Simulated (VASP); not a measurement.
# Mo7Ir8 (a cell with a defect) in VASP: further runs, part 2 of 2

VASP 6.6.1. Earlier steps stand in the parts before.

## (4) Single point, PBE

Contents of INCAR:

```
  ALGO = Fast
  EDIFF = 1E-6
  ENCUT = 520
  GGA = PE
  ISIF = 2
  ISMEAR = 0
  LASPH = T
  LCHARG = T
  LELF = T
  LREAL = Auto
  LVHAR = T
  LWAVE = F
  NBANDS = 98
  NELM = 100
  PREC = Accurate
  SIGMA = 0.1
```

Contents of KPOINTS:

```
k-points
0
Gamma
  2 3 3
```

Contents of POSCAR:

```
Mo7Ir8
1.0
    8.9565220000      0.0000000000      0.0000000000
    0.0000000000      5.5652180000      0.0000000000
    0.0000000000      0.0000000000      4.8574310000
Ir Mo
8 7
Direct
    0.1254222342      0.2483013244      0.6723055870
    0.3870816149      0.2483000666      0.3200936874
    0.1254253604      0.7483036603      0.6829789245
    0.3641895816      0.7483020432      0.3276950306
    0.6254207828      0.2483239650      0.7697966271
    0.8637663146      0.2482998869      0.3200984224
    0.6254157585      0.7483173166      0.6154621651
    0.8866564499      0.7483020432      0.3277092356
    0.1254215643      0.0009164061      0.1800562890
    0.3725351202     -0.0014878123      0.8376870407
    0.1254215643      0.4957187661      0.1800762584
    0.3725239552      0.4980974690      0.8377010399
    0.8783091249     -0.0014858358      0.8376810705
    0.6254315012      0.7482973713      0.1149821789
    0.8783201783      0.4980954924      0.8376952755
```

Potentials or basis: VASP PAW PBE potentials, release 64 (Ir, Mo_sv).

Launch:

```console
> cat potpaw_PBE.64/Ir/POTCAR potpaw_PBE.64/Mo_sv/POTCAR > POTCAR
> mpirun -np 1 vasp_std > vasp.out
```

OUTCAR:

```text
EDIFF = 1E-6
   ENCUT = 520
   GGA = PE
   ISIF = 2
   ISMEAR = 0
   LASPH = T
   LREAL = Auto
   NELM = 100
   PREC = Accurate

 ion  position               nearest neighbor table
   1  0.125  0.248  0.672-  15 2.73  12 2.73  13 2.73  10 2.73   9 2.76  11 2.76   3 2.78   3 2.78
                             9 2.82  11 2.82   6 2.90   2 2.90
   2  0.387  0.248  0.320-  12 2.73  10 2.73   4 2.79   4 2.79   9 2.80  11 2.80  10 2.88  12 2.88
                             1 2.90   5 3.05
   3  0.125  0.748  0.683-  12 2.72  15 2.72  10 2.72  13 2.72   8 2.75   4 2.75   1 2.78   1 2.78
                             9 2.79  11 2.79  11 2.82   9 2.82
   4  0.364  0.748  0.328-  14 2.56  11 2.66   9 2.66   7 2.73   3 2.75  12 2.76  10 2.76   2 2.79
                             2 2.79  10 2.84  12 2.84
   5  0.625  0.248  0.770-  12 2.68  15 2.68  10 2.68  13 2.68   7 2.88   7 2.88   2 3.05   6 3.05
                            14 3.25  14 3.25
   6  0.864  0.248  0.320-  15 2.73  13 2.73   8 2.79   8 2.79   9 2.80  11 2.80  13 2.88  15 2.88
                             1 2.90   5 3.05
   7  0.625  0.748  0.615-  14 2.43  14 2.43   4 2.73   8 2.73  10 2.87  13 2.87  12 2.87  15 2.87
                             5 2.88   5 2.88
   8  0.887  0.748  0.328-  14 2.56  11 2.66   9 2.66   7 2.73   3 2.75  15 2.76  13 2.76   6 2.79
                             6 2.79  13 2.84  15 2.84
   9  0.125  0.001  0.180-   8 2.66   4 2.66  11 2.75   1 2.76  10 2.77  13 2.77   3 2.79   6 2.80
                             2 2.80  11 2.81   3 2.82   1 2.82
  10  0.373  0.999  0.838-   5 2.68   3 2.72   2 2.73   1 2.73   4 2.76   9 2.77  12 2.78  12 2.78
                             4 2.84   7 2.87   2 2.88  14 2.98
  11  0.125  0.496  0.180-   8 2.66   4 2.66   9 2.75   1 2.76  12 2.77  15 2.77   3 2.79   6 2.80
                             2 2.80   9 2.81   3 2.82   1 2.82
  12  0.373  0.498  0.838-   5 2.68   3 2.72   2 2.73   1 2.73   4 2.76  11 2.77  10 2.78  10 2.78
                             4 2.84   7 2.87   2 2.88  14 2.98
  13  0.878  0.999  0.838-   5 2.68   3 2.72   6 2.73   1 2.73   8 2.76   9 2.77  15 2.78  15 2.78
                             8 2.84   7 2.87   6 2.88  14 2.98
  14  0.625  0.748  0.115-   7 2.43   7 2.43   8 2.56   4 2.56  13 2.98  15 2.98  10 2.98  12 2.98
                             5 3.25   5 3.25
  15  0.878  0.498  0.838-   5 2.68   3 2.72   6 2.73   1 2.73   8 2.76  11 2.77  13 2.78  13 2.78
                             8 2.84   7 2.87   6 2.88  14 2.98

  LATTYP: Found a simple orthorhombic cell.
 ALAT       =     4.8574310000
 B/A-ratio  =     1.1457122088
 C/A-ratio  =     1.8438804380

  Lattice vectors:

 A1 = (   0.0000000000,   0.0000000000,  -4.8574310000)
 A2 = (   0.0000000000,   5.5652180000,   0.0000000000)
 A3 = (   8.9565220000,   0.0000000000,   0.0000000000)

Analysis of symmetry for initial positions (statically):
=====================================================================
 Subroutine PRICEL returns:
 Original cell was already a primitive cell.

 Routine SETGRP: Setting up the symmetry group for a
 simple orthorhombic supercell.

 Subroutine GETGRP returns: Found  1 space group operations
 (whereof  1 operations were pure point group operations)
 out of a pool of  8 trial point group operations.

The static configuration has the point symmetry C_1 .

Analysis of symmetry for dynamics (positions and initial velocities):
=====================================================================
 Subroutine PRICEL returns:
 Original cell was already a primitive cell.

[... 113 lines left out ...]
   LNONCOLLINEAR =      F non collinear calculations
   LSORBIT =      F    spin-orbit coupling
   LASPH  =      T    aspherical Exc in radial PAW
   ENCUT  =  520.0 eV  38.22 Ry    6.18 a.u.  16.65 10.35  9.03*2*pi/ulx,y,z
   NELM   =    100;   NELMIN=  2; NELMDL= -5     # of ELM steps
   EDIFF  = 0.1E-05   stopping-criterion for ELM
   LREAL  =      T    real-space projection
   EDIFFG = 0.1E-04   stopping-criterion for IOM
   NSW    =      0    number of steps for IOM
   IBRION =     -1    ionic relax: 0-MD 1-quasi-New 2-CG
   NFREE  =      0    steps in history (QN), initial steepest desc. (CG)
   ISIF   =      2    stress and relaxation
   ISYM   =      2    0-nonsym 1-usesym 2-fastsym
   POTIM  = 0.5000    time-step for ionic-motion
   TEBEG  =    0.0;   TEEND  =   0.0 temperature during run
   PSTRESS=    0.0 pullay stress
   NELECT =     170.0000    total number of electrons
   NUPDOWN=      -1.0000    fix difference up-down
   EMIN   =  10.00;   EMAX   =-10.00  energy-range for DOS
   EFERMI =   0.00;   METHOD = LEGACY
   ISMEAR =     0;   SIGMA  =   0.10  broadening in eV -4-tet -1-fermi 0-gaus
   EFERMI_NEDOS =   21; number of points for ismear=-14 and -15
   IALGO  =     68    algorithm
   IMIX   =      4    mixing-type and parameters
     AMIX     =   0.40;   BMIX     =  1.00
     AMIX_MAG =   1.60;   BMIX_MAG =  1.00
  volume/ion in A,a.u.               =      16.14       108.93
  Fermi-wavevector in a.u.,A,eV,Ry     =   1.455063  2.749670 28.806360  2.117208
  Thomas-Fermi vector in A             =   2.572141
   LORBIT       =      0    0 simple, 1 ext, 2 COOP (PROOUT), +10 PAW based schemes
   GGA     = PE    functional components
   LHFCALC =     F    Hartree Fock is set to
   AEXX    =    0.0000 exact exchange contribution
   IVDW    =     0    specifies the selected vdW correction
   LEPSILON=     F    determine dielectric tensor
   LRPA    =     F    only Hartree local field effects (RPA)
 non-spin polarized calculation
 RMM-DIIS sequential band-by-band and
 Gauss-broadening in eV      SIGMA  =   0.10
  energy-cutoff  :      520.00
  volume of cell :      242.12
 maximum number of plane-waves:      6536
 NGX is ok and might be reduce to    70
   NGX = 33   NGY = 21   NGZ = 19

 number of electron     170.0000009 magnetization

 Free energy of the ion-electron system (eV)
  ---------------------------------------------------
  ext. energy  EPLUGINS =         0.00000000
  ---------------------------------------------------
  free energy    TOTEN  =      -147.60621347 eV

  energy without entropy =     -147.55583769  energy(sigma->0) =     -147.58102558

 E-fermi :   9.9030     XC(G=0): -13.1195

 val. band max:        9.8792360028   @ k =   0.0000   0.3333   0.3333
 cond. band min:       9.9288532041   @ k =   0.0000   0.0000   0.0000
 fundamental gap:      0.0496172014
 Fermi energy:         9.9030032606

 k-point     1 :       0.0000    0.0000    0.0000
  band No.  band energies     occupation
      1     -51.5831      2.00000
      2     -51.1979      2.00000
      3     -51.1862      2.00000
      4     -51.1076      2.00000
      5     -51.0976      2.00000
      6     -51.0829      2.00000
[... 989 lines left out ...]
     96      11.1920      0.00000
     97      11.4282      0.00000
 [bands above 97 left out]

------------------------ aborting loop because EDIFF is reached ----------------------------------------

  FORCE on cell =-STRESS in cart. coord.  units (eV):
  Direction    XX          YY          ZZ          XY          YZ          ZX
  --------------------------------------------------------------------------------------
  -------------------------------------------------------------------------------------
  Total       -8.0418014    -13.0312345     -3.5382723      0.0001345      0.0016846      0.0009413
  in kB      -53.2152009    -86.2318938    -23.4138926      0.0008903      0.0111475      0.0062287
  external PRESSURE =     -54.2869957 kB  Pullay stress =       0.0000000 kB

 VOLUME and BASIS-vectors are now :
 -----------------------------------------------------------------------------
  energy-cutoff  :      520.00
  volume of cell :      242.12
      direct lattice vectors                 reciprocal lattice vectors
     8.956522000  0.000000000  0.000000000     0.111650482  0.000000000  0.000000000
     0.000000000  5.565218000  0.000000000     0.000000000  0.179687480  0.000000000
     0.000000000  0.000000000  4.857431000     0.000000000  0.000000000  0.205870140

 POSITION                                       TOTAL-FORCE (eV/Angst)
 -----------------------------------------------------------------------------------
      1.12335      1.38185      3.26568         0.000736      0.000576     -0.010235
      3.46690      1.38184      1.55483         0.022283     -0.000472      0.010063
      1.12337      4.16447      3.31752         0.000071     -0.000015     -0.002006
      3.26187      4.16446      1.59176         0.006594      0.000439      0.004734
      5.60160      1.38198      3.73923         0.000293     -0.000408     -0.003379
      7.73634      1.38184      1.55486        -0.022222      0.001434      0.010118
      5.60155      4.16455      2.98957         0.000322      0.001038      0.032450
      7.94136      4.16446      1.59182        -0.006822      0.001186      0.004638
      1.12334      0.00510      0.87461        -0.000556      0.005432     -0.007985
      3.33662      5.55694      4.06901        -0.012593     -0.010677     -0.000440
      1.12334      2.75878      0.87471        -0.000926     -0.006876     -0.008468
      3.33652      2.77202      4.06907        -0.011978      0.010457     -0.001349
      7.86659      5.55695      4.06898         0.013115     -0.011660     -0.001206
      5.60169      4.16444      0.55852        -0.000793     -0.001052     -0.024981
      7.86669      2.77201      4.06905         0.012478      0.010599     -0.001954
 -----------------------------------------------------------------------------------
    total drift:                                0.002908     -0.000043     -0.002177

  FREE ENERGIE OF THE ION-ELECTRON SYSTEM (eV)
  ---------------------------------------------------
  free  energy   TOTEN  =      -147.6062134744 eV

  energy  without entropy=     -147.5558376938  energy(sigma->0) =     -147.58102558
```

Run time: 12 min. Hardware: 1 thread of Intel Xeon 6975P-C (Granite Rapids), shared host; peak memory 0.41 GiB.

What came out:

| Item | Value |
| --- | --- |
| Free energy | -147.6062 eV |
| Pressure | -5.4 GPa |
| Largest force | 0.032 eV/Å |
| Band gap on the k mesh | none (metal or under the smearing width) |

Forces on the atoms (eV/Å):
```
Ir   0.001  0.001 -0.010
Ir   0.022  0.000  0.010
Ir   0.000  0.000 -0.002
Ir   0.007  0.000  0.005
Ir   0.000  0.000 -0.003
Ir  -0.022  0.001  0.010
Ir   0.000  0.001  0.032
Ir  -0.007  0.001  0.005
Mo  -0.001  0.005 -0.008
Mo  -0.013 -0.011  0.000
Mo  -0.001 -0.007 -0.008
Mo  -0.012  0.010 -0.001
Mo   0.013 -0.012 -0.001
Mo  -0.001 -0.001 -0.025
Mo   0.012  0.011 -0.002
```

Stress tensor (GPa, compression positive):
```
-5.32  0.00  0.00
 0.00 -8.62  0.00
 0.00  0.00 -2.34
```

Levels at points of the mesh, in eV from the Fermi level:
```
           k point  band 81  band 82  band 83  band 84  band 85  band 86  band 87  band 88  band 89  band 90
(0.00, 0.00, 0.00)    -0.68    -0.45    -0.38    -0.13     0.03     0.32     0.45     0.50     0.75     0.77
(0.50, 0.00, 0.00)    -0.65    -0.63    -0.17    -0.08    -0.04     0.20     0.36     0.52     0.61     1.00
```

Caveat: the k mesh is coarse (spacing up to 0.43 Å⁻¹), so the values aren't converged. The run has no spin-orbit coupling, so splittings on Ir are missing.
